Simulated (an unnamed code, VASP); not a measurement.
# Cross-check of Sb2O3 (Senarmontite) between VASP and the unnamed code

One calculation is typed for both programs; each brings its own data sets. How far apart do they land? The cell is taken from a series of runs on this material, whose earlier steps may have relaxed, scaled, displaced or heated it; both programs get it as it stands.

Method: plane waves, with VASP 6.6.1 beside it; LDA, in the unnamed code.

## Step 1: Starting point

It takes space group Fd-3m (No. 227, cubic). Conventional cell: a = 11.100 Å, b = 11.100 Å, c = 11.100 Å, α = 90.00°, β = 90.00°, γ = 90.00°. Nearest to Sb lie 3 O at 2.01 Å. Nearest to O lie 2 Sb at 2.01 Å. Farther neighbours and most contacts between anions are not listed.

## Step 2: VASP: single point, LDA

With cell and atoms fixed, the geometry can't cause a difference; cores, projectors, grids and the points listed under the comparison can.

Lines of VASP's logs that name or quote its potential files are left out.

File INCAR:

```
SYSTEM = Sb2O3
PREC = Accurate
ENCUT = 600
EDIFF = 1E-06
NELM = 120
ISMEAR = 0
SIGMA = 0.1
LREAL = .FALSE.
ALGO = Normal
GGA = PW92
NBANDS = 76
LORBIT = 11
LWAVE = .FALSE.
LCHARG = .FALSE.
ISIF = 2
LASPH = .TRUE.
GGA_COMPAT = .FALSE.
EFERMI = MIDGAP
KPAR = 4
```

File POSCAR:

```
Sb2O3
1.0
    0.0000000000      5.5500000000      5.5500000000
    5.5500000000      0.0000000000      5.5500000000
    5.5500000000      5.5500000000      0.0000000000
Sb O
8 12
Direct
    0.8850000000      0.8850000000      0.8850000000
    0.9050000000      0.3650000000      0.3650000000
    0.8850000000      0.8850000000      0.3450000000
    0.3650000000      0.9050000000      0.3650000000
    0.3450000000      0.8850000000      0.8850000000
    0.3650000000      0.3650000000      0.3650000000
    0.8850000000      0.3450000000      0.8850000000
    0.3650000000      0.3650000000      0.9050000000
    0.8050000000      0.1950000000      0.1950000000
    0.4450000000      0.0550000000      0.4450000000
    0.1950000000      0.8050000000      0.8050000000
    0.0550000000      0.4450000000      0.0550000000
    0.1950000000      0.8050000000      0.1950000000
    0.4450000000      0.4450000000      0.0550000000
    0.8050000000      0.1950000000      0.8050000000
    0.0550000000      0.0550000000      0.4450000000
    0.4450000000      0.0550000000      0.0550000000
    0.1950000000      0.1950000000      0.8050000000
    0.0550000000      0.4450000000      0.4450000000
    0.8050000000      0.8050000000      0.1950000000
```

File KPOINTS:

```
Automatic mesh
0
Gamma
4 4 4
0 0 0
```

The projector-augmented-wave data sets are Sb and O (LDA family, release 64).

On the command line:

```console
$ mpirun -np 4 vasp_std
```

Numbers of over 12 decimals in the logs are rounded to 6 here.

What it wrote:

```text
[banner, memory and clock lines left out]
running    4 mpi-ranks, on    1 nodes
 distrk:  each k-point on    1 cores,    4 groups
 distr:  one band on    1 cores,    1 groups

 POSCAR found type information on POSCAR SbO
 POSCAR found :  2 types and      20 ions
|                                                                             |
|               ----> ADVICE to this user running VASP <----                  |
|                                                                             |
|     You have a (more or less) 'large supercell' and for larger cells it     |
|     might be more efficient to use real-space projection operators.         |
|     Therefore, try LREAL= Auto in the INCAR file.                           |
|     Mind: For very accurate calculation, you might also keep the            |
|     reciprocal projection scheme (i.e. LREAL=.FALSE.).                      |
|                                                                             |

|                                                                             |
|               ----> ADVICE to this user running VASP <----                  |
|                                                                             |
|     You enforced a specific xc type in the INCAR file but a different       |
|     [... a line on the potential file left out ...]
|     I HOPE YOU KNOW WHAT YOU ARE DOING!                                     |
|                                                                             |

 LDA part: xc-table for (Slater(with rela. corr.)+PW92), standard interpolation
 POSCAR, INCAR and KPOINTS ok, starting setup
 FFT: planning ... GRIDC
 FFT: planning ... GRID_SOFT
 FFT: planning ... GRID
 WAVECAR not read
 entering main loop
       N       E                     dE             d eps       ncg     rms          rms(c)
DAV:   1     0.104226532765E+04    0.10423E+04   -0.51722E+04  1216   0.146E+03
DAV:   2    -0.163130147989E+02   -0.10586E+04   -0.10140E+04  1608   0.292E+02
DAV:   3    -0.151348482846E+03   -0.13504E+03   -0.13290E+03  1392   0.125E+02
DAV:   4    -0.155216597698E+03   -0.38681E+01   -0.38328E+01  1504   0.217E+01
DAV:   5    -0.155371892912E+03   -0.15530E+00   -0.15515E+00  1648   0.387E+00    0.300E+01
DAV:   6    -0.134143814030E+03    0.21228E+02   -0.10397E+02  1396   0.381E+01    0.170E+01
DAV:   7    -0.133761243804E+03    0.38257E+00   -0.89338E+00  1400   0.105E+01    0.573E+00
DAV:   8    -0.133475358822E+03    0.28588E+00   -0.85229E-01  1452   0.360E+00    0.231E+00
DAV:   9    -0.133369450792E+03    0.10591E+00   -0.12445E-01  1472   0.152E+00    0.429E-01
DAV:  10    -0.133370240340E+03   -0.78955E-03   -0.17878E-02  1444   0.496E-01    0.148E-01
DAV:  11    -0.133370314153E+03   -0.73812E-04   -0.11289E-03  1512   0.122E-01    0.821E-02
DAV:  12    -0.133370361440E+03   -0.47287E-04   -0.99648E-04  1452   0.114E-01    0.539E-02
DAV:  13    -0.133370321403E+03    0.40037E-04   -0.24622E-04  1496   0.626E-02    0.229E-02
DAV:  14    -0.133370323039E+03   -0.16361E-05   -0.16803E-05  1396   0.152E-02    0.402E-03
DAV:  15    -0.133370322867E+03    0.17216E-06   -0.79992E-07   960   0.385E-03
   1 F= -.13337032E+03 E0= -.13337032E+03  d E =-.394413E-98
```

OUTCAR, selected parts (step 2):

```text
ion  position               nearest neighbor table
   1  0.885  0.885  0.885-  11 2.01  15 2.01  20 2.01  16 2.84  17 2.84  12 2.84   3 3.61   5 3.61
                             7 3.61
   2  0.905  0.365  0.365-  19 2.01  16 2.01  12 2.01  15 2.84  20 2.84   9 2.84   4 3.61   6 3.61
                             8 3.61
   3  0.885  0.885  0.345-  20 2.01  13 2.01   9 2.01  19 2.84  10 2.84  16 2.84   1 3.61   5 3.61
                             7 3.61
   4  0.365  0.905  0.365-  10 2.01  16 2.01  17 2.01  11 2.84  20 2.84  13 2.84   2 3.61   6 3.61
                             8 3.61
   5  0.345  0.885  0.885-  11 2.01  13 2.01  18 2.01  14 2.84  10 2.84  17 2.84   1 3.61   3 3.61
                             7 3.61
   6  0.365  0.365  0.365-  10 2.01  14 2.01  19 2.01   9 2.84  18 2.84  13 2.84   2 3.61   4 3.61
                             8 3.61
   7  0.885  0.345  0.885-  15 2.01   9 2.01  18 2.01  14 2.84  19 2.84  12 2.84   1 3.61   3 3.61
                             5 3.61
   8  0.365  0.365  0.905-  14 2.01  12 2.01  17 2.01  15 2.84  11 2.84  18 2.84   2 3.61   4 3.61
                             6 3.61
   9  0.805  0.195  0.195-   3 2.01   7 2.01   6 2.84   2 2.84
  10  0.445  0.055  0.445-   4 2.01   6 2.01   5 2.84   3 2.84
  11  0.195  0.805  0.805-   5 2.01   1 2.01   4 2.84   8 2.84
  12  0.055  0.445  0.055-   2 2.01   8 2.01   1 2.84   7 2.84
  13  0.195  0.805  0.195-   3 2.01   5 2.01   6 2.84   4 2.84
  14  0.445  0.445  0.055-   8 2.01   6 2.01   7 2.84   5 2.84
  15  0.805  0.195  0.805-   7 2.01   1 2.01   2 2.84   8 2.84
  16  0.055  0.055  0.445-   2 2.01   4 2.01   1 2.84   3 2.84
  17  0.445  0.055  0.055-   4 2.01   8 2.01   1 2.84   5 2.84
  18  0.195  0.195  0.805-   5 2.01   7 2.01   6 2.84   8 2.84
  19  0.055  0.445  0.445-   2 2.01   6 2.01   3 2.84   7 2.84
  20  0.805  0.805  0.195-   3 2.01   1 2.01   2 2.84   4 2.84

  LATTYP: Found a face centered cubic cell.
 ALAT       =    11.1000000000

 Subroutine GETGRP returns: Found 48 space group operations
 (whereof 24 operations were pure point group operations)

The static configuration has the point symmetry T_d .
 The point group associated with its full space group is O_h .

 Found      8 irreducible k-points:

   k-points           NKPTS =      8   k-points in BZ     NKDIM =      8   number of bands    NBANDS=     76

   dimension x,y,z NGX =    64 NGY =   64 NGZ =   64
   dimension x,y,z NGXF=   128 NGYF=  128 NGZF=  128

   ENCUT  =  600.0 eV  44.10 Ry    6.64 a.u.  15.68 15.68 15.68*2*pi/ulx,y,z

   NELECT =     112.0000    total number of electrons

 k-points in reciprocal lattice and weights: Automatic mesh
   0.00000000  0.00000000  0.00000000       0.016
   0.25000000  0.00000000  0.00000000       0.125
   0.50000000  0.00000000  0.00000000       0.062
   0.25000000  0.25000000  0.00000000       0.094
   0.50000000  0.25000000  0.00000000       0.375
  -0.25000000  0.25000000  0.00000000       0.188
   0.50000000  0.50000000  0.00000000       0.047
  -0.25000000  0.50000000  0.25000000       0.094

 average (electrostatic) potential at core
       1 -88.6454       2 -88.6454       3 -88.6454       4 -88.6454       5 -88.6454
       6 -88.6454       7 -88.6454       8 -88.6454       9 -71.0610      10 -71.0610
      11 -71.0610      12 -71.0610      13 -71.0610      14 -71.0610      15 -71.0610
      16 -71.0610      17 -71.0610      18 -71.0610      19 -71.0610      20 -71.0610

 E-fermi :   5.4677

 k-point     1 :       0.0000    0.0000    0.0000
  band No.  band energies     occupation
    ...
     52       3.6162      2.00000
     53       3.6162      2.00000
     54       3.8318      2.00000
     55       3.8318      2.00000
     56       3.8318      2.00000
     57       6.9576      0.00000
     58       6.9576      0.00000
     59       6.9576      0.00000
     60       7.6559      0.00000
     61       7.6559      0.00000
    ...

 k-point     2 :       0.2500    0.0000    0.0000
  band No.  band energies     occupation
    ...
     52       3.5810      2.00000
     53       3.7083      2.00000
     54       3.7083      2.00000
     55       3.9139      2.00000
     56       3.9139      2.00000
     57       7.1641      0.00000
     58       7.3542      0.00000
     59       7.3542      0.00000
     60       7.8578      0.00000
     61       7.8578      0.00000
    ...

 k-point     3 :       0.5000    0.0000    0.0000
  band No.  band energies     occupation
    ...
     52       3.3789      2.00000
     53       3.8011      2.00000
     54       3.8011      2.00000
     55       3.9778      2.00000
     56       3.9778      2.00000
     57       7.4136      0.00000
     58       7.7691      0.00000
     59       7.7691      0.00000
     60       7.9436      0.00000
     61       8.3757      0.00000
    ...

  Total       -5.6082366     -5.6082366     -5.6082366     -0.0000000      0.0000000      0.0000000
  in kB      -26.2801576    -26.2801576    -26.2801576     -0.0000000      0.0000000      0.0000000
  external PRESSURE =     -26.2801576 kB  Pullay stress =       0.0000000 kB

  energy-cutoff  :      600.00
  volume of cell :      341.91
      direct lattice vectors                 reciprocal lattice vectors
     0.000000000  5.550000000  5.550000000    -0.090090090  0.090090090  0.090090090
     5.550000000  0.000000000  5.550000000     0.090090090 -0.090090090  0.090090090
     5.550000000  5.550000000  0.000000000     0.090090090  0.090090090 -0.090090090

 POSITION                                       TOTAL-FORCE (eV/Angst)
 -----------------------------------------------------------------------------------
      9.82350      9.82350      9.82350        -0.389303     -0.389303     -0.389303
      4.05150      7.04850      7.04850         0.389303     -0.389303     -0.389303
      6.82650      6.82650      9.82350         0.389303      0.389303     -0.389303
      7.04850      4.05150      7.04850        -0.389303      0.389303     -0.389303
      9.82350      6.82650      6.82650        -0.389303      0.389303      0.389303
      4.05150      4.05150      4.05150         0.389303      0.389303      0.389303
      6.82650      9.82350      6.82650         0.389303     -0.389303      0.389303
      7.04850      7.04850      4.05150        -0.389303     -0.389303      0.389303
      2.16450      5.55000      5.55000        -0.726371      0.000000      0.000000
      2.77500      4.93950      2.77500         0.000000     -0.726371      0.000000
      8.93550      5.55000      5.55000         0.726371      0.000000      0.000000
      2.77500      0.61050      2.77500         0.000000      0.726371      0.000000
      5.55000      2.16450      5.55000         0.000000     -0.726371      0.000000
      2.77500      2.77500      4.93950         0.000000      0.000000     -0.726371
      5.55000      8.93550      5.55000         0.000000      0.726371      0.000000
      2.77500      2.77500      0.61050         0.000000      0.000000      0.726371
      0.61050      2.77500      2.77500         0.726371      0.000000      0.000000
      5.55000      5.55000      2.16450         0.000000      0.000000     -0.726371
      4.93950      2.77500      2.77500        -0.726371      0.000000      0.000000
      5.55000      5.55000      8.93550         0.000000      0.000000      0.726371
 -----------------------------------------------------------------------------------
    total drift:                               -0.000000     -0.000000     -0.000000

  FREE ENERGIE OF THE ION-ELECTRON SYSTEM (eV)
  ---------------------------------------------------
  free  energy   TOTEN  =      -133.3703228667 eV

  energy  without entropy=     -133.3703228667  energy(sigma->0) =     -133.37032287

 total charge
# of ion       s       p       d       tot
------------------------------------------
    1        1.245   0.931   0.128   2.304
    2        1.245   0.931   0.128   2.304
    3        1.245   0.931   0.128   2.304
    4        1.245   0.931   0.128   2.304
    5        1.245   0.931   0.128   2.304
    6        1.245   0.931   0.128   2.304
    7        1.245   0.931   0.128   2.304
    8        1.245   0.931   0.128   2.304
    9        1.565   3.431   0.000   4.996
   10        1.565   3.431   0.000   4.996
   11        1.565   3.431   0.000   4.996
   12        1.565   3.431   0.000   4.996
   13        1.565   3.431   0.000   4.996
   14        1.565   3.431   0.000   4.996
   15        1.565   3.431   0.000   4.996
   16        1.565   3.431   0.000   4.996
   17        1.565   3.431   0.000   4.996
   18        1.565   3.431   0.000   4.996
   19        1.565   3.431   0.000   4.996
   20        1.565   3.431   0.000   4.996
--------------------------------------------------
tot         28.740  48.626   1.026  78.392

[... 3 further parts left out ...]
```

The run ends at a pressure of -2.63 GPa, with forces up to 0.73 eV/Å.

## Step 3: unnamed code: single point, LDA

The unnamed code runs on its PAW soft_1 files.

The same cell, functional (in two slightly different forms), mesh and smearing now go to the unnamed code.

File input.yaml:

```yaml
crystal:
  lattice:
    - [0.0, 5.55, 5.55]
    - [5.55, 0.0, 5.55]
    - [5.55, 5.55, 0.0]
  atoms:
    - { symbol: Sb, position: [0.885, 0.885, 0.885] }
    - { symbol: Sb, position: [0.905, 0.365, 0.365] }
    - { symbol: Sb, position: [0.885, 0.885, 0.345] }
    - { symbol: Sb, position: [0.365, 0.905, 0.365] }
    - { symbol: Sb, position: [0.345, 0.885, 0.885] }
    - { symbol: Sb, position: [0.365, 0.365, 0.365] }
    - { symbol: Sb, position: [0.885, 0.345, 0.885] }
    - { symbol: Sb, position: [0.365, 0.365, 0.905] }
    - { symbol: O, position: [0.805, 0.195, 0.195] }
    - { symbol: O, position: [0.445, 0.055, 0.445] }
    - { symbol: O, position: [0.195, 0.805, 0.805] }
    - { symbol: O, position: [0.055, 0.445, 0.055] }
    - { symbol: O, position: [0.195, 0.805, 0.195] }
    - { symbol: O, position: [0.445, 0.445, 0.055] }
    - { symbol: O, position: [0.805, 0.195, 0.805] }
    - { symbol: O, position: [0.055, 0.055, 0.445] }
    - { symbol: O, position: [0.445, 0.055, 0.055] }
    - { symbol: O, position: [0.195, 0.195, 0.805] }
    - { symbol: O, position: [0.055, 0.445, 0.445] }
    - { symbol: O, position: [0.805, 0.805, 0.195] }
kpoints:
  mp_grid: { grid: [4, 4, 4] }
hamiltonian:
  xc: lda
  pseudopotentials: { kind: paw, paw: { folder: soft_1 }, xc_functional: pbe }
scf:
  occupations: { method: gaussian, width: 0.1 }
output:
  forces: true
  stress: true
  eigenvalues: true
basis:
  ecutwfc: 260.0
```

On the command line:

```console
$ dft run input.yaml --threads 4 --pin off --max-ram 8192MiB --backend cpu --events-out ev --progress --plain --runs-dir out
```

What it wrote:

```text
Warning: basis.ecutwfc = 260 eV is below the records' recommended 420 eV, and the density's cutoff is lower with it unless basis.ecutrho_ratio is high enough to keep the records' density cutoff: compare with a run at a higher cutoff
Engine: dft, x86_64-unknown-linux-gnu
Pseudopotentials: kind: paw
Pseudopotential: Sb, paw, valence charge 15, recommended cutoff 420 eV (normal), soft_1/Sb.paw
Pseudopotential: O, paw, valence charge 6, recommended cutoff 420 eV (normal), soft_1/O.paw
Functional definition: SPW92
  exchange = slater_x
  correlation = pw_c
Crystal: 20 atoms, lattice volume = 341.908 Å³
Basis set: ecut = 260 eV, 3287 PW (Γ)
Bands: 116, of which v1, the nominal top of the filled ones, is band 96 counted from 1 (95 counted from 0)
Symmetry: 48 space group operations
Space group: Fd-3m (ITA 227), of the structure as read, at distance tolerance 7.0e-5 Å
k-points: 8 of 64
Non-local potential: Sb, projectors of the file, l = 0: 2, l = 1: 2, l = 2: 2, l = 3: 1
Non-local potential: O, projectors of the file, l = 0: 2, l = 1: 2, l = 2: 1
PAW form: soft (Blöchl's): semilocal exchange-correlation on the pseudo side does not see the compensation charge
PAW frozen core: Sb, regenerated for the run's functional, and the local potential with it (the file was generated under x = pbe(κ = 0.804, μ = 0.219515), c = pbe(β = 0.066725))
[...]
k-point 2: bands = [... 92 lower, 6.5600, 6.5600, 6.7528, 6.7528, 10.2211, 10.5529, 10.5529, 10.7679, ... 11 higher]
  k-point 7: bands = [... 92 lower, 6.5427, 6.5427, 6.6454, 6.6454, 10.9179, 10.9179, 11.0563, 11.0563, ... 11 higher]
```

Wall time 1.8 s (4 threads of AMD EPYC 9B45 (Zen 5), shared host); peak memory 0.77 GiB.

The run ends at a pressure of -4.46 GPa, with forces up to 0.69 eV/Å.

## Step 4: Side by side

Known differences besides the potentials themselves: the data sets hold 192 valence electrons in the unnamed code (on its PAW soft_1 files) and 112 in VASP; the cutoff is 260 eV in the unnamed code and 600 eV in VASP; VASP's log shows a relativistic correction to its local exchange, the unnamed code's none; the unnamed code's log warns that its cutoff lies below the recommended one. Total energies have different zeros and are not compared.

The two programs side by side:

| quantity | unnamed code | VASP | difference |
| --- | --- | --- | --- |
| pressure (GPa) | -4.46 | -2.63 | -1.83 |
| gap on the k mesh (eV) | 3.000 | 2.980 | +0.020 |

Forces on 10 of the 20 atoms, those with the largest forces and the largest differences (eV/Å; atoms numbered as in POSCAR):

```
atom        unnamed x, y, z           VASP x, y, z
 Sb2  0.175, -0.175, -0.175  0.389, -0.389, -0.389
 Sb4  -0.175, 0.175, -0.175  -0.389, 0.389, -0.389
 Sb8  -0.175, -0.175, 0.175  -0.389, -0.389, 0.389
 O10   0.000, -0.686, 0.000   0.000, -0.726, 0.000
 O11    0.686, 0.000, 0.000    0.726, 0.000, 0.000
 O12    0.000, 0.686, 0.000    0.000, 0.726, 0.000
 O13   0.000, -0.686, 0.000   0.000, -0.726, 0.000
 O14   0.000, 0.000, -0.686   0.000, 0.000, -0.726
 O15    0.000, 0.686, 0.000    0.000, 0.726, 0.000
 O16    0.000, 0.000, 0.686    0.000, 0.000, 0.726
```

The forces differ by 137 meV/Å r.m.s., which is 33.5 % of the r.m.s. force of 0.408 eV/Å (both taken over all components). A gap on the mesh is an upper bound, since the band edges may lie between its points.

## Step 5: Other set-ups

Further runs change the set-up of one program: the unnamed code's method, potentials or start, or VASP's data sets, cutoff or form of LDA. The table gives the unnamed code less VASP for each quantity, since a change that brings one quantity closer may part another.

| run | r.m.s. force difference (meV/Å) | pressure (GPa) | gap on the k mesh (eV) |
| --- | --- | --- | --- |
| as above | 137 | -1.8 | 0.020 |
| VASP with the data sets Sb_d_GW and O | 93 | -1.6 | -0.016 |

## Step 6: What came out

- r.m.s. force difference (single point, LDA): 34 % of the r.m.s. force
- difference in pressure (single point, LDA): -1.8 GPa

The r.m.s. force difference is 34 % of the r.m.s. force (single point, LDA), beyond the 3 % picked in this series as the mark of a large difference. The data sets hold unlike numbers of valence electrons (192 in the unnamed code and 112 in VASP), so part of the differences may come from the potentials. By the marks of this series, far apart in the single point, LDA pair: the r.m.s. force difference, 34 % of the r.m.s. force and the difference in pressure, -1.8 GPa. Single point, LDA, VASP with the data sets Sb_d_GW and O: r.m.s. force difference goes from 137 to 93 meV/Å; the difference in gap on the k mesh goes from 0.020 to -0.016 eV. How closely two codes agree says nothing of how well the functional describes the real material.

[Lines on the potential files, build, host, timing and source positions are cut from VASP's logs without a mark.]

[Logs are printed without paths, hosts, clocks, repeated set-up lines and the standing remarks that a program may print on its own settings, such as how far it seeks lower states.]

[Hosts, paths, dates, database ids (printed as entryN), source tags and the programs' standing remarks are cut or masked in the printed files.]

[VASP runs that did not converge can be left out without a line of their own.]
